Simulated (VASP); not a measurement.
# ReOs (P-6m2) in VASP: further runs

ReOs is run at these levels: PBEsol; tasks: single point.

Everything below comes from runs of VASP 6.6.1. Logs are shortened: lines on timing, memory, paths and dates and some standing lists are left out, and cuts for length are marked.

**1. The cell of the first run**

It takes space group P-6m2 (No. 187, hexagonal). Conventional cell: a = 2.662 Å, b = 2.662 Å, c = 4.231 Å, α = 90.00°, β = 90.00°, γ = 120.00°. Within 3.4 Å of Re (site symmetry -6m2) lie 6 Os at 2.61 Å and 6 Re at 2.66 Å. Os (site symmetry -6m2) has 6 Re at 2.61 Å and 6 Os at 2.66 Å within 3.4 Å.

**2. Single point, PBEsol**

INCAR

```
ALGO = Normal
EDIFF = 1E-6
ENCUT = 520
GGA = PS
ISIF = 2
ISMEAR = 1
LASPH = T
LCHARG = F
LREAL = F
LWAVE = F
NBANDS = 14
NELM = 80
PREC = Accurate
SIGMA = 0.05
```

KPOINTS

```
k-points
0
Gamma
  12 12 7
```

POSCAR

```
ReOs
1.0
    2.6621728449      0.0000000000      0.0000000000
   -1.3310864224      2.3055094803      0.0000000000
    0.0000000000      0.0000000000      4.2311877128
Re Os
1 1
Direct
    0.6666666667      0.3333333333      0.5000000000
    0.0000000000      0.0000000000      0.0000000000
```

Potentials or basis: VASP PAW PBE potentials, release 64 (Re, Os).

On the command line:

```
$ cat potpaw_PBE.64/Re/POTCAR potpaw_PBE.64/Os/POTCAR > POTCAR
$ mpirun -np 1 vasp_std > vasp.out
```

OUTCAR:

```text
EDIFF = 1E-6
   ENCUT = 520
   GGA = PS
   ISIF = 2
   ISMEAR = 1
   LASPH = T
   LREAL = F
   NELM = 80
   PREC = Accurate

 ion  position               nearest neighbor table
   1  0.667  0.333  0.500-   2 2.61   2 2.61   2 2.61   2 2.61   2 2.61   2 2.61
   2  0.000  0.000  0.000-   1 2.61   1 2.61   1 2.61   1 2.61   1 2.61   1 2.61

  LATTYP: Found a hexagonal cell.
 ALAT       =     2.6621728449
 C/A-ratio  =     1.5893737782

  Lattice vectors:

 A1 = (   2.6621728449,   0.0000000000,   0.0000000000)
 A2 = (  -1.3310864224,   2.3055094803,   0.0000000000)
 A3 = (   0.0000000000,   0.0000000000,   4.2311877128)

Analysis of symmetry for initial positions (statically):
=====================================================================
 Subroutine PRICEL returns:
 Original cell was already a primitive cell.

 Routine SETGRP: Setting up the symmetry group for a
 hexagonal supercell.

 Subroutine GETGRP returns: Found 12 space group operations
 (whereof 12 operations were pure point group operations)
 out of a pool of 24 trial point group operations.

The static configuration has the point symmetry D_3h.

Analysis of symmetry for dynamics (positions and initial velocities):
=====================================================================
 Subroutine PRICEL returns:
 Original cell was already a primitive cell.

 Routine SETGRP: Setting up the symmetry group for a
 hexagonal supercell.

 Subroutine GETGRP returns: Found 12 space group operations
 (whereof 12 operations were pure point group operations)
 out of a pool of 24 trial point group operations.

The dynamic configuration has the point symmetry D_3h.

 Subroutine INISYM returns: Found 12 space group operations
 (whereof 12 operations are pure point group operations),
 and found     1 'primitive' translations

----------------------------------------------------------------------------------------

                                     Primitive cell

  volume of cell :      25.9696

  direct lattice vectors                    reciprocal lattice vectors
     2.662172845  0.000000000  0.000000000     0.375633010  0.216871804  0.000000000
    -1.331086422  2.305509480  0.000000000     0.000000000  0.433743608  0.000000000
     0.000000000  0.000000000  4.231187713     0.000000000  0.000000000  0.236340259

  length of vectors
     2.662172845  2.662172990  4.231187713     0.433743631  0.433743608  0.236340259

  position of ions in fractional coordinates (direct lattice)
     0.666666667  0.333333333  0.500000000
     0.000000000  0.000000000  0.000000000

  ion indices of the primitive-cell ions
   primitive index   ion index
                 1           1
                 2           2

----------------------------------------------------------------------------------------

 KPOINTS: k-points

Automatic generation of k-mesh.
 Grid dimensions read from file:
 generate k-points for:   12   12    7

 Generating k-lattice:

  Cartesian coordinates                     Fractional coordinates (reciprocal lattice)
     0.031302751  0.018072650  0.000000000     0.083333333  0.000000000  0.000000000
     0.000000000  0.036145301  0.000000000     0.000000000  0.083333333  0.000000000
     0.000000000  0.000000000  0.033762894     0.000000000  0.000000000  0.142857143

  Length of vectors
     0.036145303  0.036145301  0.033762894

  Shift w.r.t. Gamma in fractional coordinates (k-lattice)
     0.000000000  0.000000000  0.000000000

 Subroutine IBZKPT returns following result:
 ===========================================

 Found     76 irreducible k-points:

 Following reciprocal coordinates:
            Coordinates               Weight
  0.000000  0.000000  0.000000      1.000000
  0.083333  0.000000  0.000000      6.000000
  0.166667 -0.000000  0.000000      6.000000
  0.250000  0.000000  0.000000      6.000000
  0.333333  0.000000  0.000000      6.000000
  0.416667  0.000000  0.000000      6.000000
[... 16 lines left out ...]
  0.250000  0.000000  0.142857     12.000000
  0.333333  0.000000  0.142857     12.000000
 [... further k-points ...]
   k-points           NKPTS =     76   k-points in BZ     NKDIM =     76   number of bands    NBANDS=     14
   number of dos      NEDOS =    301   number of ions     NIONS =      2
   total plane-waves  NPLWV =  12800
   dimension x,y,z NGX =    20 NGY =   20 NGZ =   32
   dimension x,y,z NGXF=    40 NGYF=   40 NGZF=   64
   ions per type =               1   1
   NGX,Y,Z   is equivalent  to a cutoff of  12.49, 12.49, 12.57 a.u.
   NGXF,Y,Z  is equivalent  to a cutoff of  24.98, 24.98, 25.15 a.u.
 SYSTEM =  unknown system
   PREC   = accura    normal or accurate (medium, high low for compatibility)
   ISTART =      0    job   : 0-new  1-cont  2-samecut
   ICHARG =      2    charge: 1-file 2-atom 10-const
   ISPIN  =      1    spin polarized calculation?
   LNONCOLLINEAR =      F non collinear calculations
   LSORBIT =      F    spin-orbit coupling
   LASPH  =      T    aspherical Exc in radial PAW
   ENCUT  =  520.0 eV  38.22 Ry    6.18 a.u.   4.95  4.95  7.87*2*pi/ulx,y,z
   NELM   =     80;   NELMIN=  2; NELMDL= -5     # of ELM steps
   EDIFF  = 0.1E-05   stopping-criterion for ELM
   LREAL  =      F    real-space projection
   EDIFFG = 0.1E-04   stopping-criterion for IOM
   NSW    =      0    number of steps for IOM
   IBRION =     -1    ionic relax: 0-MD 1-quasi-New 2-CG
   NFREE  =      0    steps in history (QN), initial steepest desc. (CG)
   ISIF   =      2    stress and relaxation
   ISYM   =      2    0-nonsym 1-usesym 2-fastsym
   POTIM  = 0.5000    time-step for ionic-motion
   TEBEG  =    0.0;   TEEND  =   0.0 temperature during run
   PSTRESS=    0.0 pullay stress
   NELECT =      15.0000    total number of electrons
   NUPDOWN=      -1.0000    fix difference up-down
   EMIN   =  10.00;   EMAX   =-10.00  energy-range for DOS
   EFERMI =   0.00;   METHOD = LEGACY
   ISMEAR =     1;   SIGMA  =   0.05  broadening in eV -4-tet -1-fermi 0-gaus
   EFERMI_NEDOS =   21; number of points for ismear=-14 and -15
   IALGO  =     38    algorithm
   IMIX   =      4    mixing-type and parameters
     AMIX     =   0.40;   BMIX     =  1.00
     AMIX_MAG =   1.60;   BMIX_MAG =  1.00
  volume/ion in A,a.u.               =      12.98        87.63
  Fermi-wavevector in a.u.,A,eV,Ry     =   1.363380  2.576414 25.290560  1.858804
  Thomas-Fermi vector in A             =   2.489787
   LORBIT       =      0    0 simple, 1 ext, 2 COOP (PROOUT), +10 PAW based schemes
   GGA     = PS    functional components
   LHFCALC =     F    Hartree Fock is set to
   AEXX    =    0.0000 exact exchange contribution
   IVDW    =     0    specifies the selected vdW correction
   LEPSILON=     F    determine dielectric tensor
   LRPA    =     F    only Hartree local field effects (RPA)
 non-spin polarized calculation
 Methfessel and Paxton  Order N= 1 SIGMA  =   0.05
  energy-cutoff  :      520.00
  volume of cell :       25.97
 maximum number of plane-waves:       720
 NGX is ok and might be reduce to    20
   NGX =  9   NGY =  9   NGZ = 15

 number of electron      14.9999999 magnetization

 Free energy of the ion-electron system (eV)
  ---------------------------------------------------
  ext. energy  EPLUGINS =         0.00000000
  ---------------------------------------------------
  free energy    TOTEN  =       -25.46859540 eV

  energy without entropy =      -25.46821968  energy(sigma->0) =      -25.46847016

 E-fermi :   9.9114     XC(G=0): -14.5468

 val. band max:        9.8016477989   @ k =   0.4167   0.1667   0.4286
 cond. band min:       9.9127554458   @ k =   0.2500   0.0000   0.0000
 fundamental gap:      0.1111076469
 Fermi energy:         9.9114291734

 k-point     1 :       0.0000    0.0000    0.0000
  band No.  band energies     occupation
      1      -1.3227      2.00000
      2       1.8069      2.00000
      3       6.9886      2.00000
      4       6.9886      2.00000
      5       7.4425      2.00000
      6       8.4162      2.00000
      7       8.4162      2.00000
      8       8.9615      2.00000
      9       8.9615      2.00000
     10      10.4743     -0.00000
     11      12.9560      0.00000
     12      12.9560      0.00000
     13      20.8403      0.00000
     14      24.0297      0.00000

 k-point     2 :       0.0833    0.0000    0.0000
  band No.  band energies     occupation
      1      -1.0070      2.00000
      2       2.0925      2.00000
      3       6.4809      2.00000
      4       7.2678      2.00000
      5       7.7705      2.00000
      6       8.2956      2.00000
      7       8.4300      2.00000
      8       8.7020      2.00000
      9       8.7309      2.00000
     10       9.6158      2.00000
     11      13.1215      0.00000
     12      14.3834      0.00000
     13      20.8561      0.00000
     14      24.7340      0.00000

 k-point     3 :       0.1667   -0.0000    0.0000
  band No.  band energies     occupation
      1      -0.1315      2.00000
      2       2.7886      2.00000
      3       5.7848      2.00000
      4       6.9019      2.00000
      5       7.5263      2.00000
      6       8.0795      2.00000
      7       8.1927      2.00000
      8       8.7951      2.00000
      9       8.9843      2.00000
     10       9.5343      2.00000
     11      13.4748      0.00000
     12      16.7076      0.00000
     13      20.7209      0.00000
     14      26.4405      0.00000

 k-point     4 :       0.2500    0.0000    0.0000
  band No.  band energies     occupation
      1       1.0580      2.00000
      2       3.2223      2.00000
      3       5.3723      2.00000
      4       5.6194      2.00000
      5       7.2357      2.00000
      6       7.5907      2.00000
      7       8.5086      2.00000
      8       9.3362      2.00000
      9       9.9128      0.95512
     10      10.8302     -0.00000
     11      13.8099      0.00000
     12      19.0926      0.00000
     13      20.3104      0.00000
     14      25.9716      0.00000

 k-point     5 :       0.3333    0.0000    0.0000
  band No.  band energies     occupation
      1       2.0646      2.00000
      2       2.9610      2.00000
      3       4.1878      2.00000
      4       6.1695      2.00000
      5       7.0818      2.00000
      6       7.6518      2.00000
      7       8.1158      2.00000
      8      10.8481     -0.00000
      9      11.5718      0.00000
     10      12.4193      0.00000
     11      14.0389      0.00000
[... 276 lines left out ...]
 k-point    22 :       0.1667   -0.0000    0.1429
  band No.  band energies     occupation
      1       0.1091      2.00000
      2       2.8756      2.00000
      3       5.8204      2.00000
      4       6.4285      2.00000
      5       7.3048      2.00000
      6       7.7012      2.00000
      7       8.5106      2.00000
      8       8.5831      2.00000
      9       9.6055      2.00000
     10       9.6112      2.00000
     11      13.4097      0.00000
     12      15.8163      0.00000
     13      21.8923      0.00000
     14      25.9686      0.00000

 k-point    23 :       0.2500    0.0000    0.1429
  band No.  band energies     occupation
      1       1.2062      2.00000
      2       3.3444      2.00000
      3       5.1747      2.00000
      4       5.6990      2.00000
      5       6.8937      2.00000
      6       7.6637      2.00000
      7       8.4905      2.00000
      8       9.4073      2.00000
      9      10.2082     -0.00000
     10      10.7506     -0.00000
     11      13.6616      0.00000
     12      17.4789      0.00000
     13      21.6603      0.00000
     14      26.1710      0.00000

 k-point    24 :       0.3333    0.0000    0.1429
  band No.  band energies     occupation
      1       1.9867      2.00000
      2       3.0667      2.00000
      3       4.4315      2.00000
      4       5.7521      2.00000
      5       7.2660      2.00000
      6       7.4170      2.00000
      7       8.5890      2.00000
      8      10.8307     -0.00000
      9      11.5903      0.00000
     10      12.2159      0.00000
     11      13.8593      0.00000
     12      18.4996      0.00000
     13      21.2646      0.00000
     14      24.3489      0.00000

 [... further k-points ...]

------------------------ aborting loop because EDIFF is reached ----------------------------------------

  FORCE on cell =-STRESS in cart. coord.  units (eV):
  Direction    XX          YY          ZZ          XY          YZ          ZX
  --------------------------------------------------------------------------------------
  -------------------------------------------------------------------------------------
  Total        7.3710051      7.3710062      7.7533701      0.0000000      0.0000000      0.0000000
  in kB      454.7490922    454.7491582    478.3388398      0.0000000      0.0000000      0.0000000
  external PRESSURE =     462.6123634 kB  Pullay stress =       0.0000000 kB

 VOLUME and BASIS-vectors are now :
 -----------------------------------------------------------------------------
  energy-cutoff  :      520.00
  volume of cell :       25.97
      direct lattice vectors                 reciprocal lattice vectors
     2.662172845  0.000000000  0.000000000     0.375633010  0.216871804  0.000000000
    -1.331086422  2.305509480  0.000000000     0.000000000  0.433743608  0.000000000
     0.000000000  0.000000000  4.231187713     0.000000000  0.000000000  0.236340259

 POSITION                                       TOTAL-FORCE (eV/Angst)
 -----------------------------------------------------------------------------------
      1.33109      0.76850      2.11559         0.000000      0.000000      0.000000
      0.00000      0.00000      0.00000        -0.000000     -0.000000      0.000000
 -----------------------------------------------------------------------------------
    total drift:                               -0.000000     -0.000000      0.000000

  FREE ENERGIE OF THE ION-ELECTRON SYSTEM (eV)
  ---------------------------------------------------
  free  energy   TOTEN  =       -25.4685954031 eV

  energy  without entropy=      -25.4682196772  energy(sigma->0) =      -25.46847016
```

Wall time 46 s (1 thread of Intel Xeon 8259CL, shared host); peak memory 0.16 GiB.

What came out:

| Quantity | Value |
| --- | --- |
| Free energy | -25.4686 eV |
| Pressure | 46.3 GPa |
| Band gap on the k mesh | zero (an odd number of electrons rules out a gap without spin polarisation) |

Stress tensor (GPa, compression positive):
```
45.47  0.00  0.00
 0.00 45.47  0.00
 0.00  0.00 47.83
```

Levels at points of the mesh, in eV from the Fermi level:
```
           k point  band 4  band 5  band 6  band 7  band 8  band 9  band 10  band 11
(0.00, 0.00, 0.00)   -2.92   -2.47   -1.50   -1.50   -0.95   -0.95     0.56     3.04
(0.50, 0.00, 0.00)   -3.28   -2.47   -2.14   -1.33    2.90    4.28     4.77     5.91
```

Caveat: the cell stands under pressure; the PAW data sets were made with another functional, which shifts forces and pressure a little; spin-orbit coupling is left out, which moves the levels of the heavy elements.

[end of part 1 of 2]
